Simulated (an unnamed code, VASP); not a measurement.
# Cross-check of GaN between VASP and the unnamed code, part 2 of 2

One calculation is typed for both programs; each brings its own data sets. How far apart do they land? The cell is taken from a series of runs on this material, whose earlier steps may have relaxed, scaled, displaced or heated it; both programs get it as it stands.

VASP 6.6.1 and the unnamed code.

So far: Starting point; VASP: zone-centre phonons, PBE.

## Step 3: unnamed code: zone-centre phonons, PBE

Level of this step: the unnamed code beside VASP: Kohn-Sham DFT, plane waves, PBE (unnamed code).

The unnamed code runs on its PAW soft_1 files.

The same cell, functional and mesh now go to the unnamed code, which takes its cutoff from its data sets.

Input file input.yaml:

```yaml
crystal:
  lattice:
    - [-0.021096216, 2.250022051, 2.299337604]
    - [2.250022051, -0.021096216, 2.299337604]
    - [2.228925835, 2.228925835, 0.0]
  atoms:
    - { symbol: "N", position: [0.2513318719, 0.2513318719, 0.2486681281] }
    - { symbol: Ga, position: [-0.0013318719, -0.0013318719, 0.0013318719] }
kpoints:
  mp_grid: { grid: [16, 16, 16] }
hamiltonian:
  xc: pbe
  pseudopotentials: { kind: paw, paw: { folder: soft_1 } }
scf:
  occupations: { method: fixed }
output:
  eigenvalues: true
phonons:
  method: dfpt
```

Started as:

```bash
$ dft run input.yaml --threads 4 --pin off --max-ram 10240MiB --backend cpu --events-out ev --progress --plain --runs-dir out
```

Numbers of over 12 decimals in the logs are rounded to 6 here.

Log:

```text
zone centre: on kpoints.mp_grid the ground state, and the responses unless they are solved on pairs of k-points, stand on 1098 of the mesh's 4096 k-points, reduced under 2 symmetry operations, with k and −k counted as one. Each operation leaves every solved displacement unchanged or reverses it
Engine: dft, x86_64-unknown-linux-gnu
Pseudopotentials: kind: paw
Pseudopotential: N, paw, valence charge 5, recommended cutoff 420 eV (normal), soft_1/N.paw
Pseudopotential: Ga, paw, valence charge 13, recommended cutoff 420 eV (normal), soft_1/Ga.paw
Functional definition: PBE
  parameter kappa = 0.804
  parameter beta = 0.066725
  exchange = pbe_x(kappa = kappa, mu = beta*pi^2/3)
  correlation = pbe_c(beta = beta)
Crystal: 2 atoms, lattice volume = 23.279 Å³
Basis set: ecut = 420 eV, 451 PW (Γ), exchange–correlation on 48×48×48 points (8 copies of the dense FFT grid, shifted against one another)
Bands: 13, of which v1, the nominal top of the filled ones, is band 9 counted from 1 (8 counted from 0)
Symmetry: 4 space group operations
k-points: 1098 of 4096 (irreducible under 2 space group operations, time reversal used)
Non-local potential: N, projectors of the file, l = 0: 2, l = 1: 2, l = 2: 1
Non-local potential: Ga, projectors of the file, l = 0: 2, l = 1: 2, l = 2: 3, l = 3: 1
PAW form: soft (Blöchl's): semilocal exchange-correlation on the pseudo side does not see the compensation charge
PAW one-centre angular grid: N, 110 points (default); XC on 64 Gauss nodes
PAW one-centre angular grid: Ga, 590 points (default); XC on 64 Gauss nodes
Initial density: superposition of atomic densities (chi_scale 0.1, normalization cell, long waves kept (reshape's long-wave potential 0.00 eV rms))
Initial wavefunctions: pseudopotential atomic-orbital guess
Functional: x = pbe(κ = 0.804, μ = 0.219515), c = pbe(β = 0.066725)
SCF iter   1: F=—  HF=-4168.560619 eV  |F-HF|=—  |Δ(HF+E_count)|=         —  Δρ=1.10e-1  dr2=2.45e0  ethr=3.10e-3  ⟨swp⟩=4.0  Hψ=63056  notcnv=0  defer=1831
preconditioner: auto → none  [insulator: Δε(μ)=2.351 eV  Ē_g=18.975 eV  n_scr=8 (ndim 8)  ℏωp=32.7 eV  f_vac=0.000  ε∞_Penn≈4.0]
SCF iter   2: F=—  HF=-4168.035959 eV  |F-HF|=—  |Δ(HF+E_count)|=   5.25e-1  Δρ=6.11e-2  dr2=5.41e-1  ethr=3.10e-3  ⟨swp⟩=2.1  Hψ=36220  notcnv=0  defer=308
SCF iter   3: F=—  HF=-4167.910768 eV  |F-HF|=—  |Δ(HF+E_count)|=   1.25e-1  Δρ=2.01e-2  dr2=4.71e-2  ethr=3.01e-3  ⟨swp⟩=2.0  Hψ=19945  notcnv=0  defer=2194
SCF iter   4: F=—  HF=-4167.907803 eV  |F-HF|=—  |Δ(HF+E_count)|=   2.96e-3  Δρ=8.09e-3  dr2=6.80e-3  ethr=2.62e-4  ⟨swp⟩=2.0  Hψ=28799  notcnv=0  defer=2195
SCF iter   5: F=—  HF=-4167.904839 eV  |F-HF|=—  |Δ(HF+E_count)|=   2.96e-3  Δρ=8.51e-4  dr2=7.52e-5  ethr=3.78e-5  ⟨swp⟩=2.0  Hψ=25913  notcnv=0  defer=2196
SCF iter   6: F=—  HF=-4167.904872 eV  |F-HF|=—  |Δ(HF+E_count)|=   3.26e-5  Δρ=2.37e-4  dr2=6.95e-6  ethr=4.18e-7  ⟨swp⟩=2.0  Hψ=26165  notcnv=0  defer=2194
SCF iter   7: F=—  HF=-4167.904871 eV  |F-HF|=—  |Δ(HF+E_count)|=   8.35e-7  Δρ=2.46e-5  dr2=6.82e-8  ethr=3.86e-8  ⟨swp⟩=2.6  Hψ=23225  notcnv=0  defer=2
SCF iter   8: F=—  HF=-4167.904871 eV  |F-HF|=—  |Δ(HF+E_count)|=   1.26e-8  Δρ=1.40e-6  dr2=3.52e-10  ethr=3.79e-10  ⟨swp⟩=2.1  Hψ=24153  notcnv=0  defer=2
SCF iter   9: F=-4167.904871 eV  HF=-4167.904871 eV  |F-HF|=3.64e-12  |Δ(HF+E_count)|=  7.46e-11  Δρ=2.33e-7  dr2=1.20e-11  ethr=1.00e-12  ⟨swp⟩=6.1  Hψ=70306  notcnv=0
SCF 1 converged in 9 iterations: F = -4167.904871 eV  dr2 = 1.20e-11
  greatest PAW one-centre occupation: 0.995 electrons in one spin orbital (limit 2), on the Ga atom at site 1 (counted from 0), in its partial waves of l = 2
DFPT response loops at Γ: preconditioner auto → none (the input reference at scf.mixing.eps_inf says where Resta's filter doesn't serve); β = 0.50; Broyden in place of MSR1
SCF converged after 9 iterations
Free energy (F): -4167.904871 eV
Harris-Foulkes:  -4167.904871 eV  (|F-HF|=3.64e-12)
Internal energy: -4167.904871 eV  (E = F + TS)
E sigma→0 (E₀):  -4167.904871 eV
Fermi energy:    9.481432 eV
--- Per-component energies (eV) ---
  E_band       = -9.907783
  E_kinetic    = 240.129662
  E_local      = -1427.538445  (includes V_loc(G=0)·N_el)
  E_nonlocal   = -54.798207
  E_hartree    = 899.399249
  E_xc         = -122.108569
  E_vxc        = -130.656282  (∫ρ·V_xc dr)
  E_paw        = -2124.426165  (= ΣΔE_a)
  E_vpaw       = -435.843791  (= ΣTr[D̂ρ^β])
  E_aug_tail   = 0.000772  (compensation charges beyond the density's cutoff)
  E_ewald      = -1578.563169
  E_smearing   = -0.000000  (= −TS)
  E_closure    = 0.000000  (closes the sum)
  Σ components = -4167.904871   (vs F -4167.904871, Δ=0.00e0)
--- Band table (eV; the first three rows and the last of 1098) ---
  k-point 0: bands = [... 5 lower, -3.7885, 9.3123, 9.3565, 9.4814, 10.9847, 19.3678, 19.6453, 19.7932]
  k-point 1: bands = [... 5 lower, -3.7894, 8.8857, 9.3156, 9.3344, 11.4212, 19.4449, 19.4946, 19.7656]
  k-point 2: bands = [... 5 lower, -3.7896, 7.8998, 9.2008, 9.2027, 12.1382, 18.9800, 19.6413, 19.8905]
  k-point 1097: bands = [... 5 lower, -2.1662, 3.1761, 6.7233, 6.9835, 12.8083, 16.1928, 20.7769, 23.1585]
--- Phonons (Γ-DFPT): 4 representative perturbations + reference, on 1098 of 4096 k-points (Σ response iterations 12) ---
  k mesh reduced under 2 symmetry operations, with k and −k counted as one. Each operation leaves every solved displacement unchanged or reverses it
  ASR residual: 1.373e-4 → 0.000e0 eV/Å²; symmetrization residual: 9.810e-7 eV/Å²
  ASR residual per site (eV/Å²): 1.37e-4 1.31e-5
  Γ frequencies (cm⁻¹): 0.00 0.00 0.00 516.28 526.97 528.11
  non-analytic LO–TO correction: not included (Born effective charges unavailable; polar crystals: no LO–TO splitting at Γ)
```

Run time: 26 s. Hardware: 4 threads of Intel Xeon Platinum 8375C at 2.90GHz (Ice Lake), shared host; peak memory 1.3 GiB.

Reading the cycles: dr2 is the Hartree energy of the density residual (eV), the measure of convergence; HF is the Harris–Foulkes estimate of the energy, which meets the free energy F at convergence.

## Step 4: Differences

Known differences besides the potentials themselves: fixed occupations in the unnamed code, narrow Gaussian smearing in VASP; the cutoff is 420 eV in the unnamed code and 600 eV in VASP. Total energies have different zeros and are not compared.

The two programs side by side:

```tsv
quantity	unnamed code	VASP	difference
optical mode 1 (cm⁻¹)	516.3	513.3	+0.58 %
optical mode 2 (cm⁻¹)	527.0	523.9	+0.59 %
optical mode 3 (cm⁻¹)	528.1	525.0	+0.59 %
```

Modes are paired by rising frequency, not by their patterns, so a pair may set unlike modes beside each other; they are those without the splitting of longitudinal modes.

## Step 5: What came out

| Property | Result |
| --- | --- |
| r.m.s. difference of the optical zone-centre modes, each program's sorted by frequency (zone-centre phonons, PBE) | 3.1 cm⁻¹ |
| difference in optical mode 3 (zone-centre phonons, PBE) | +0.6 % |

The r.m.s. difference of the optical zone-centre modes, each program's sorted by frequency is 3.1 cm⁻¹ (zone-centre phonons, PBE). Among the rows given in per cent, the largest difference of the zone-centre phonons, PBE pair is in optical mode 3, +0.6 %. How closely two codes agree says nothing of how well the functional describes the real material.

[Lines on the potential files, build, host, timing and source positions are cut from VASP's logs without a mark.]

[Logs are printed without paths, hosts, clocks, repeated set-up lines and the standing remarks that a program may print on its own settings, such as how far it seeks lower states.]

[Hosts, paths, dates, database ids (printed as entryN), source tags and the programs' standing remarks are cut or masked in the printed files.]

[VASP runs that did not converge can be left out without a line of their own.]
